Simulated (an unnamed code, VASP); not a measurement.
# SnSb (Stistaite): VASP beside the unnamed code

Wanted: the spread between two codes on one cell, functional and k mesh. The cell is taken from a series of runs on this material, whose earlier steps may have relaxed, scaled, displaced or heated it; both programs get it as it stands.

Calculated with the unnamed code; plane waves, with VASP 6.6.1 beside it; PBEsol.

**1. The structure**

It takes space group R-3m (No. 166, trigonal). The conventional cell has a = 4.307 Å, b = 4.307 Å, c = 10.721 Å, α = 90.00°, β = 90.00°, γ = 120.00°. Nearest to Sn lie 6 Sb at 3.06 Å. Nearest to Sb lie 6 Sn at 3.06 Å. Farther neighbours are not listed.

Coordinates:

```cif
data_structure
_symmetry_space_group_name_H-M 'P 1'
_symmetry_Int_Tables_number 1
_cell_length_a 4.3537
_cell_length_b 4.3537
_cell_length_c 4.3537
_cell_angle_alpha 59.289
_cell_angle_beta 59.289
_cell_angle_gamma 59.289
_cell_volume 57.41
loop_
_atom_site_label
_atom_site_type_symbol
_atom_site_fract_x
_atom_site_fract_y
_atom_site_fract_z
_atom_site_occupancy
Sn1 Sn 0.00000 0.00000 0.00000 1
Sb2 Sb 0.50000 0.50000 0.50000 1
```

**2. VASP: zone-centre phonons, PBEsol**

Second derivatives magnify differences that forces hide, and they need a tight electronic threshold.

Lines of VASP's logs that name or quote its potential files are left out.

Contents of INCAR:

```
SYSTEM = SnSb
PREC = Accurate
ENCUT = 500
EDIFF = 1E-08
NELM = 120
ISMEAR = 1
SIGMA = 0.15
LREAL = .FALSE.
ALGO = Normal
GGA = PS
NBANDS = 15
LORBIT = 11
LWAVE = .FALSE.
LCHARG = .FALSE.
ISIF = 2
IBRION = 8
LASPH = .TRUE.
GGA_COMPAT = .FALSE.
KPAR = 2
```

Contents of POSCAR:

```
SnSb
1.0
    2.1534146819      1.2432745463      3.5737473948
   -2.1534146819      1.2432745463      3.5737473948
    0.0000000000     -2.4865490925      3.5737473948
Sn Sb
1 1
Direct
    0.0000000000      0.0000000000      0.0000000000
    0.5000000000      0.5000000000      0.5000000000
```

Contents of KPOINTS:

```
Automatic mesh
0
Gamma
12 12 12
0 0 0
```

The projector-augmented-wave data sets are Sn_d and Sb (PBE family, release 64).

On the command line:

```
mpirun -np 2 vasp_std
```

Numbers of over 12 decimals in the logs are rounded to 6 here.

Log:

```text
[banner, memory and clock lines left out]
running    2 mpi-ranks, on    1 nodes
 distrk:  each k-point on    1 cores,    2 groups
 distr:  one band on    1 cores,    1 groups

 POSCAR found type information on POSCAR SnSb
 POSCAR found :  2 types and       2 ions
|                                                                             |
|               ----> ADVICE to this user running VASP <----                  |
|                                                                             |
|     You enforced a specific xc type in the INCAR file but a different       |
|     [... a line on the potential file left out ...]
|     I HOPE YOU KNOW WHAT YOU ARE DOING!                                     |
|                                                                             |

 LDA part: xc-table for (Slater+PW92), standard interpolation
 POSCAR, INCAR and KPOINTS ok, starting setup
 FFT: planning ... GRIDC
 FFT: planning ... GRID_SOFT
 FFT: planning ... GRID
 WAVECAR not read
 entering main loop
       N       E                     dE             d eps       ncg     rms          rms(c)
DAV:   1     0.111397873368E+03    0.11140E+03   -0.86444E+03  5705   0.139E+03
DAV:   2    -0.269682518134E+00   -0.11167E+03   -0.10947E+03  6293   0.346E+02
DAV:   3    -0.867334788895E+01   -0.84037E+01   -0.83231E+01  7161   0.863E+01
DAV:   4    -0.887992434468E+01   -0.20658E+00   -0.20650E+00  6633   0.149E+01
DAV:   5    -0.888845014753E+01   -0.85258E-02   -0.85256E-02  8381   0.278E+00    0.260E+00
DAV:   6    -0.886139531585E+01    0.27055E-01   -0.53695E-02  7556   0.301E+00    0.150E+00
DAV:   7    -0.885785491099E+01    0.35404E-02   -0.15924E-02  7511   0.146E+00    0.408E-01
DAV:   8    -0.885739953007E+01    0.45538E-03   -0.17402E-03  7334   0.465E-01    0.587E-02
DAV:   9    -0.885741336996E+01   -0.13840E-04   -0.11089E-04  7252   0.892E-02    0.241E-02
DAV:  10    -0.885741507191E+01   -0.17020E-05   -0.12465E-05  7294   0.459E-02    0.492E-03
DAV:  11    -0.885741546900E+01   -0.39709E-06   -0.79762E-07  7939   0.974E-03    0.291E-03
DAV:  12    -0.885741510110E+01    0.36791E-06   -0.83556E-08  7175   0.395E-03    0.865E-04
DAV:  13    -0.885741515001E+01   -0.48914E-07   -0.16626E-08  5228   0.126E-03    0.247E-04
DAV:  14    -0.885741512078E+01    0.29229E-07   -0.27363E-09  3948   0.663E-04    0.174E-04
DAV:  15    -0.885741512538E+01   -0.45980E-08   -0.40176E-10  3955   0.204E-04
   1 F= -.88574151E+01 E0= -.88571539E+01  d E =-.783761E-03
 Linear response reoptimize wavefunctions to high precision
DAV:   1    -0.885741513128E+01   -0.59003E-08   -0.22647E-10  3913   0.226E-04
DAV:   2    -0.885741513130E+01   -0.21828E-10   -0.49313E-11  3857   0.701E-05
 Linear response DOF=           4
 Linear response progress:
  Degree of freedom:   1/  4
       N       E                     dE             d eps       ncg     rms          rms(c)
RMM:   1    -0.213739301628E+00   -0.21374E+00    0.46967E-01 17225   0.117E+01
RMM:   2    -0.219707488503E+00   -0.59682E-02   -0.13114E-02 25612   0.976E-01    0.484E-02
RMM:   3    -0.219813235396E+00   -0.10575E-03   -0.10137E-03 27127   0.276E-01    0.237E-02
RMM:   4    -0.219752921185E+00    0.60314E-04   -0.78371E-05 28049   0.807E-02    0.105E-02
RMM:   5    -0.219738033879E+00    0.14887E-04   -0.10121E-05 27806   0.279E-02    0.275E-03
RMM:   6    -0.219735826052E+00    0.22078E-05   -0.18642E-06 28410   0.891E-03    0.146E-03
RMM:   7    -0.219734128456E+00    0.16976E-05   -0.53129E-07 28837   0.345E-03    0.492E-04
RMM:   8    -0.219732342221E+00    0.17862E-05   -0.73234E-08 28851   0.142E-03    0.134E-04
RMM:   9    -0.219731447631E+00    0.89459E-06   -0.47932E-09 29415   0.680E-04    0.432E-05
RMM:  10    -0.219731202726E+00    0.24490E-06    0.42640E-08 30111   0.340E-04    0.663E-06
RMM:  11    -0.219731132314E+00    0.70413E-07    0.48860E-08 30242   0.184E-04    0.982E-06
RMM:  12    -0.219731144134E+00   -0.11820E-07    0.14480E-08 30193   0.106E-04    0.122E-05
RMM:  13    -0.219731089059E+00    0.55075E-07    0.11009E-08 28863   0.672E-05    0.749E-06
RMM:  14    -0.219731065545E+00    0.23514E-07    0.13403E-08 28405   0.430E-05    0.686E-06
RMM:  15    -0.219731054357E+00    0.11188E-07    0.73452E-09 22392   0.297E-05    0.684E-06
RMM:  16    -0.219731039941E+00    0.14417E-07    0.62453E-09 24115   0.230E-05    0.646E-06
 first order change of Fermi-energy   0.12734E-04
 force on displaced ion       1 direction 1 :  -1.205  -0.000   0.000
 Linear response progress:
  Degree of freedom:   2/  4
       N       E                     dE             d eps       ncg     rms          rms(c)
RMM:   1    -0.213983718988E+00   -0.21398E+00    0.45704E-01  6846   0.117E+01
RMM:   2    -0.220063033400E+00   -0.60793E-02   -0.13168E-02 10153   0.983E-01    0.491E-02
RMM:   3    -0.220177275197E+00   -0.11424E-03   -0.10238E-03 10728   0.279E-01    0.241E-02
RMM:   4    -0.220122827753E+00    0.54447E-04   -0.78461E-05 11077   0.818E-02    0.108E-02
RMM:   5    -0.220108926852E+00    0.13901E-04   -0.96976E-06 10952   0.282E-02    0.274E-03
RMM:   6    -0.220105580984E+00    0.33459E-05   -0.12798E-06 11265   0.891E-03    0.143E-03
RMM:   7    -0.220103134865E+00    0.24461E-05   -0.25372E-07 11112   0.328E-03    0.508E-04
RMM:   8    -0.220101145093E+00    0.19898E-05   -0.36056E-08 11199   0.124E-03    0.911E-05
RMM:   9    -0.220100427475E+00    0.71762E-06   -0.15722E-07 11632   0.549E-04    0.406E-05
RMM:  10    -0.220100355638E+00    0.71837E-07   -0.22042E-08 12036   0.261E-04    0.371E-06
RMM:  11    -0.220100296099E+00    0.59539E-07    0.49612E-08 11839   0.136E-04    0.755E-06
RMM:  12    -0.220100144792E+00    0.15131E-06    0.29129E-08 11339   0.821E-05    0.170E-06
RMM:  13    -0.220100228766E+00   -0.83973E-07    0.11867E-08 11021   0.505E-05    0.375E-06
RMM:  14    -0.220100222108E+00    0.66575E-08    0.13507E-08 10443   0.313E-05    0.390E-06
 first order change of Fermi-energy  -0.33949E-03
 force on displaced ion       1 direction 3 :   0.000  -0.000  -1.048
 Linear response progress:
  Degree of freedom:   3/  4
       N       E                     dE             d eps       ncg     rms          rms(c)
RMM:   1    -0.273252727898E-01   -0.27325E-01    0.12900E-02 26976   0.105E+00
RMM:   2    -0.253867992658E-01    0.19385E-02   -0.18627E-03 26512   0.230E-01    0.429E-02
RMM:   3    -0.254641736953E-01   -0.77374E-04   -0.80277E-05 27043   0.565E-02    0.251E-02
RMM:   4    -0.255842541379E-01   -0.12008E-03   -0.11412E-05 26865   0.247E-02    0.452E-03
RMM:   5    -0.256069589283E-01   -0.22705E-04   -0.61018E-07 27354   0.569E-03    0.916E-04
RMM:   6    -0.256047761835E-01    0.21827E-05   -0.63757E-08 26627   0.185E-03    0.439E-04
RMM:   7    -0.256042783513E-01    0.49783E-06   -0.13259E-07 27629   0.424E-04    0.543E-05
RMM:   8    -0.256043061444E-01   -0.27793E-07   -0.37992E-08 29331   0.106E-04    0.192E-05
RMM:   9    -0.256042003954E-01    0.10575E-06    0.30297E-08 28152   0.322E-05    0.339E-06
RMM:  10    -0.256042115802E-01   -0.11185E-07   -0.10971E-09 29426   0.109E-05    0.186E-06
RMM:  11    -0.256042158027E-01   -0.42225E-08    0.19337E-09 23397   0.605E-06    0.213E-07
 first order change of Fermi-energy  -0.17300E-04
 force on displaced ion       2 direction 1 :  -1.245  -0.000   0.000
 Linear response progress:
  Degree of freedom:   4/  4
       N       E                     dE             d eps       ncg     rms          rms(c)
RMM:   1    -0.274616096914E-01   -0.27462E-01    0.15139E-02 10824   0.107E+00
RMM:   2    -0.256246360597E-01    0.18370E-02   -0.18149E-03 10524   0.224E-01    0.437E-02
RMM:   3    -0.257082269320E-01   -0.83591E-04   -0.79298E-05 10700   0.572E-02    0.255E-02
RMM:   4    -0.258386269475E-01   -0.13040E-03   -0.12919E-05 10583   0.263E-02    0.485E-03
RMM:   5    -0.258629595260E-01   -0.24333E-04   -0.74574E-07 10809   0.619E-03    0.901E-04
RMM:   6    -0.258608767742E-01    0.20828E-05   -0.46677E-08 10551   0.188E-03    0.470E-04
RMM:   7    -0.258603827261E-01    0.49405E-06   -0.38621E-09 10763   0.442E-04    0.607E-05
RMM:   8    -0.258603753449E-01    0.73812E-08   -0.65126E-09 11525   0.106E-04    0.215E-05
 first order change of Fermi-energy   0.74817E-03
 force on displaced ion       2 direction 3 :   0.000  -0.000  -1.065
 Linear response finished
```

Hardware: 2 MPI ranks of Intel Xeon Platinum 8559C (Emerald Rapids), shared host.

Parts of OUTCAR (step 2):

```text
ion  position               nearest neighbor table
   1  0.000  0.000  0.000-   2 3.06   2 3.06   2 3.06   2 3.06   2 3.06   2 3.06
   2  0.500  0.500  0.500-   1 3.06   1 3.06   1 3.06   1 3.06   1 3.06   1 3.06

  LATTYP: Found a trigonal (rhomboedric) cell.
 ALAT       =     4.3536877278
 COS(alpha) =     0.5107049933

 Subroutine GETGRP returns: Found 12 space group operations
 (whereof 12 operations were pure point group operations)

The static configuration has the point symmetry D_3d.

 Found    189 irreducible k-points:

   k-points           NKPTS =    189   k-points in BZ     NKDIM =    189   number of bands    NBANDS=     15

   dimension x,y,z NGX =    32 NGY =   32 NGZ =   32
   dimension x,y,z NGXF=    64 NGYF=   64 NGZF=   64

   ENCUT  =  500.0 eV  36.75 Ry    6.06 a.u.   7.94  7.94  7.94*2*pi/ulx,y,z

   NELECT =      19.0000    total number of electrons

 k-points in reciprocal lattice and weights: Automatic mesh
   0.00000000  0.00000000  0.00000000       0.001
   0.08333333  0.00000000  0.00000000       0.003
   0.16666667  0.00000000  0.00000000       0.003
   0.25000000  0.00000000  0.00000000       0.003
   0.33333333  0.00000000  0.00000000       0.003
   0.41666667 -0.00000000  0.00000000       0.003
   0.50000000  0.00000000  0.00000000       0.002
   0.08333333  0.08333333  0.00000000       0.003
   0.16666667  0.08333333  0.00000000       0.007
[...]
-0.41666667  0.50000000  0.41666667       0.003
   0.50000000  0.50000000  0.50000000       0.001

 average (electrostatic) potential at core
       1 -99.5811       2 -85.1011

  Total       -0.3275036     -0.3275036     -0.4520552      0.0000000     -0.0000000      0.0000000
  in kB       -9.1402250     -9.1402250    -12.6163072      0.0000000     -0.0000000      0.0000000
  external PRESSURE =     -10.2989191 kB  Pullay stress =       0.0000000 kB

  energy-cutoff  :      500.00
  volume of cell :       57.41
      direct lattice vectors                 reciprocal lattice vectors
     2.153414682  1.243274546  3.573747395     0.232189371  0.134054596  0.093272774
    -2.153414682  1.243274546  3.573747395    -0.232189371  0.134054596  0.093272774
     0.000000000 -2.486549092  3.573747395     0.000000000 -0.268109191  0.093272774

 POSITION                                       TOTAL-FORCE (eV/Angst)
 -----------------------------------------------------------------------------------
      0.00000      0.00000      0.00000         0.000000     -0.000000      0.000000
      0.00000      0.00000      5.36062        -0.000000      0.000000     -0.000000
 -----------------------------------------------------------------------------------
    total drift:                               -0.000000     -0.000000     -0.000000

 Eigenvectors and eigenvalues of the dynamical matrix
 ----------------------------------------------------

   1 f  =    2.231650 THz    14.021870 2PiTHz   74.439827 cm-1     9.229358 meV
             X         Y         Z           dx          dy          dz
      0.000000  0.000000  0.000000    -0.705830    0.000000    0.000000
      0.000000  0.000000  5.360621     0.708381    0.000000    0.000000

   2 f  =    2.231650 THz    14.021870 2PiTHz   74.439827 cm-1     9.229358 meV
             X         Y         Z           dx          dy          dz
      0.000000  0.000000  0.000000     0.000000   -0.705830   -0.000000
      0.000000  0.000000  5.360621    -0.000000    0.708381    0.000000

   3 f  =    2.072722 THz    13.023295 2PiTHz   69.138555 cm-1     8.572084 meV
             X         Y         Z           dx          dy          dz
      0.000000  0.000000  0.000000     0.000000   -0.000000    0.708681
      0.000000  0.000000  5.360621    -0.000000    0.000000   -0.705529

   4 f/i=    0.008484 THz     0.053305 2PiTHz    0.282989 cm-1     0.035086 meV
             X         Y         Z           dx          dy          dz
      0.000000  0.000000  0.000000     0.000000    0.000000    0.705529
      0.000000  0.000000  5.360621    -0.000000    0.000000    0.708681

   5 f/i=    0.018132 THz     0.113927 2PiTHz    0.604820 cm-1     0.074988 meV
             X         Y         Z           dx          dy          dz
      0.000000  0.000000  0.000000     0.020059   -0.708097    0.000000
      0.000000  0.000000  5.360621     0.019987   -0.705547    0.000000

   6 f/i=    0.018132 THz     0.113927 2PiTHz    0.604820 cm-1     0.074988 meV
             X         Y         Z           dx          dy          dz
      0.000000  0.000000  0.000000    -0.708097   -0.020059    0.000000
      0.000000  0.000000  5.360621    -0.705547   -0.019987    0.000000

 ELASTIC MODULI CONTR FROM IONIC RELAXATION (kBar)
 Direction    XX          YY          ZZ          XY          YZ          ZX
 --------------------------------------------------------------------------------
 XX           0.0000      0.0000      0.0000      0.0000      0.0000      0.0000
 YY           0.0000      0.0000      0.0000      0.0000      0.0000      0.0000
 ZZ           0.0000      0.0000      0.0000      0.0000      0.0000      0.0000
 XY           0.0000      0.0000      0.0000      0.0000      0.0000      0.0000
 YZ           0.0000      0.0000      0.0000      0.0000      0.0000      0.0000
 ZX           0.0000      0.0000      0.0000      0.0000      0.0000      0.0000
 --------------------------------------------------------------------------------
```

[end of part 1 of 2]

[Lines on the potential files, build, host, timing and source positions are cut from VASP's logs without a mark.]

[Logs are printed without paths, hosts, clocks, repeated set-up lines and the standing remarks that a program may print on its own settings, such as how far it seeks lower states.]

[Hosts, paths, dates, database ids (printed as entryN), source tags and the programs' standing remarks are cut or masked in the printed files.]

[VASP runs that did not converge can be left out without a line of their own.]
